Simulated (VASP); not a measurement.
# Dynamics of Ba2H3NO6 at finite temperature, part 3 of 3

Wanted: temperature, pressure and structure of Ba2H3NO6 along a short trajectory. The start is a cell from a database of measured crystal structures.

VASP 6.6.1; PBE with D3(BJ); plane waves and PAW (Ba_sv, O, N, H).

So far. Step 2 (Relax the host): The run ended after 35 ionic steps, 3.049 eV below its first step, once forces and stress met EDIFFG = -0.03.

### Step 3. Molecular dynamics (continued)

The trajectory, sampled:

```
time (fs)  T (K)  potential (meV/atom)  conserved (meV/atom)
      0.5    300                   0.0                  0.00
     12.0    216                  10.6                  0.09
     24.0    187                  14.9                  0.04
     35.5    137                  22.5                  0.04
     47.0    165                  21.0                  0.03
     58.5    213                  18.8                  0.00
     70.5    216                  23.9                  0.03
     82.0    249                  26.3                 -0.07
     93.5    194                  39.2                 -0.02
    105.0    209                  43.6                 -0.13
    117.0    244                  47.5                 -0.12
    128.5    464                  33.2                 -0.16
    140.0    540                  38.4                 -0.20
    151.5    502                  55.4                 -0.23
    163.5    370                  78.8                 -0.33
    175.0    425                  76.3                 -0.26
```

Mean square displacement at the end: Ba 0.047 Å², O 0.16 Å², N 0.015 Å², H 0.15 Å².

Positions (Å) and forces (eV/Å) at 175.0 fs:

```xyz
24
Lattice="6.986 0.000 0.000 -3.493 6.050 0.000 0.000 0.000 7.632" Properties=species:S:1:pos:R:3:forces:R:3 pbc="T T T"
Ba    3.343    1.994    7.576   -0.212   -0.466    0.394
Ba    3.729    2.067    3.924   -1.287   -0.636   -0.674
Ba   -0.142    4.062    7.555    0.499    0.826    0.625
Ba    0.159    3.836    3.847   -0.525    1.486    0.353
O     5.004    2.933    1.683    0.092    0.778    0.188
O    -1.729    3.035    5.696    0.608   -0.668    0.623
O     1.640    3.310    1.995    2.210    1.429   -0.688
O     2.095    3.424    5.848    0.007    1.416   -0.391
O    -0.470    5.969    1.786    0.292    0.131    0.011
O     2.852    0.099    5.613   -0.621   -0.612   -0.073
O     5.847    0.172    6.961    0.963    0.201    0.596
O     2.300    5.947    3.682    0.949    0.038    0.194
O     3.788    5.173    0.695   -0.367   -0.328   -0.321
O    -2.683    4.986    4.034   -1.022    1.004   -0.219
O     0.786    1.169    0.045   -2.071   -0.990   -0.416
O     0.632    1.142    3.836    0.107   -0.016    0.055
N    -0.034    0.127    0.017    0.597    1.499    0.021
N    -3.396    6.050    3.863   -0.752   -1.017   -0.443
H     5.583    2.199    1.847    0.958   -1.396    0.048
H    -1.208    2.258    6.001   -0.198   -0.335   -0.221
H     2.276    4.122    2.024   -1.285   -1.518   -0.268
H     2.526    4.330    5.900   -0.600   -1.063   -0.117
H     2.057    0.036    1.694    0.124   -0.175    0.218
H    -1.568    5.888    5.313    1.533    0.416    0.469
```

Numbers from this step:

```
electronic cycles                          : 1418
electrons                                  : 128
mean temperature over the second half      : 361.2 K
mean potential energy over the second half : -5.941 eV/atom
drift of conserved energy                  : -2.999 meV/atom/ps
```

Second half of the stage. Table of pair distribution g(r) by r; read off at these points:

```
r (Å)    O-O    O-H   O-Ba    H-H   H-Ba  Ba-Ba
 0.04      0      0      0      0      0      0
 0.30      0      0      0      0      0      0
 0.64      0      0      0      0      0      0
 0.90      0   1.47      0      0      0      0
 1.24      0      0      0      0      0      0
 1.50      0      0      0      0      0      0
 1.84      0   0.28      0      0      0      0
 2.10   0.35  0.512      0      0      0      0
 2.19   3.28  0.871      0      0      0      0
 2.44      0   1.09  0.209      0      0      0
 2.70  0.245   1.04   4.01      0  0.734      0
 2.96  0.843   1.26    3.2      0   5.05      0
 3.30   2.03   1.01  0.589  0.567   2.59      0
 3.47   2.37  0.838  0.074   1.74  0.799      0
 3.56   2.16  0.996      0   1.54  0.169      0
 3.90   0.82   1.03      0   1.66      0   4.36
 4.16  0.316   1.11   1.15   2.59      0   1.67
 4.50  0.381   0.61   1.02  0.704  0.299      0
 4.76  0.798  0.441  0.819      0   1.92      0
 5.10   1.78  0.658   1.31   1.10   1.53      0
 5.19   2.28  0.561  0.928   1.15  0.703  0.159
 5.36   1.66  0.816   1.71   2.07   0.36   2.42
 5.70  0.454   1.65   1.24   2.15  0.121   2.47
 5.96   0.63   1.71   2.10  0.951   1.24      0
```

From every step, with the plain mean of all displacements taken off; figures from the saved frames alone differ a little. Mean square displacement against time:

```
time (fs)  Ba (Å²)   O (Å²)   N (Å²)   H (Å²)
        5   3.3e-4  0.00137   5.7e-4  0.00780
       10  0.00117  0.00477  0.00157    0.024
       15    0.002   0.0098   0.0032   0.0327
       20  0.00310   0.0158  0.00480   0.0355
       25   0.0038   0.0222   0.0057   0.0326
       30   0.0049   0.0286  0.00737   0.0486
       35  0.00587   0.0353  0.00927   0.0638
       40   0.0073   0.0409   0.0124   0.0792
       45   0.0089    0.046   0.0161   0.0738
       50   0.0108   0.0506   0.0192   0.0583
       55   0.0130   0.0546   0.0224   0.0509
       60   0.0151   0.0592   0.0258   0.0441
       65   0.0175   0.0646   0.0295   0.0542
       70   0.0191   0.0723   0.0343   0.0482
       75   0.0209   0.0807   0.0391   0.0542
       80   0.0220   0.0906   0.0468   0.0554
       85   0.0235    0.100   0.0542   0.0736
       90   0.0250    0.109   0.0602   0.0844
       95   0.0266    0.118   0.0630   0.0822
      100   0.0284    0.125   0.0632   0.0730
      105   0.0301    0.131   0.0644   0.0678
      110   0.0324    0.134   0.0634   0.0795
      115   0.0334    0.136   0.0627   0.0886
      120   0.0349    0.135   0.0574   0.0922
      125   0.0347    0.134   0.0518   0.0864
      130   0.0356    0.134   0.0455   0.0989
      135   0.0366    0.135   0.0407    0.107
      140   0.0395    0.137   0.0346    0.105
      145   0.0446    0.140   0.0302   0.0833
      150   0.0511    0.143   0.0260   0.0624
      155   0.0595    0.147   0.0237   0.0685
      160   0.0636    0.151   0.0238   0.0811
      165   0.0676    0.153   0.0251    0.102
      170   0.0655    0.154    0.023    0.105
```

### Step 4. Outcome

| Item | Value |
| --- | --- |
| stage 1 (nose, 300 to 300 K) | mean temperature over the second half 361 K |

Over the second half of the last stage the temperature averages 361 K, against a target of 300 K at its end. The stage lasts 174 fs, and over its second half the mean square displacements average 0.042 Å² for Ba, 0.14 Å² for O, 0.044 Å² for N and 0.087 Å² for H. The run is short and the cell small, so averages carry sampling noise and a crystal can overheat past its melting point. The potential energy still drifts in the second half, so the structure has not settled and the averages are not those of equilibrium. Pair distances beyond half the cell's width count periodic images.

What the underlying runs cost (VASP, PBE+D3(BJ), Ba2H3NO6), all on 4 MPI ranks of Intel Xeon 6975P-C (Granite Rapids), shared host:

| run | atoms | k-mesh | cutoff | wall time |
| --- | --- | --- | --- | --- |
| cell relaxation | 12 | 3×3×4 | 520 eV | 2.3 min |
| dynamics of 350 steps | 24 | 1×1×1 | 340 eV | 6.9 min |

[Lines on the potential files, build, host, timing and source positions are cut from VASP's logs without a mark.]

[Logs are printed without paths, hosts, clocks, repeated set-up lines and the standing remarks that a program may print on its own settings, such as how far it seeks lower states.]

[Hosts, paths, dates, database ids (printed as entryN), source tags and the programs' standing remarks are cut or masked in the printed files.]

[Runs that stopped without an error message from VASP are left out.]
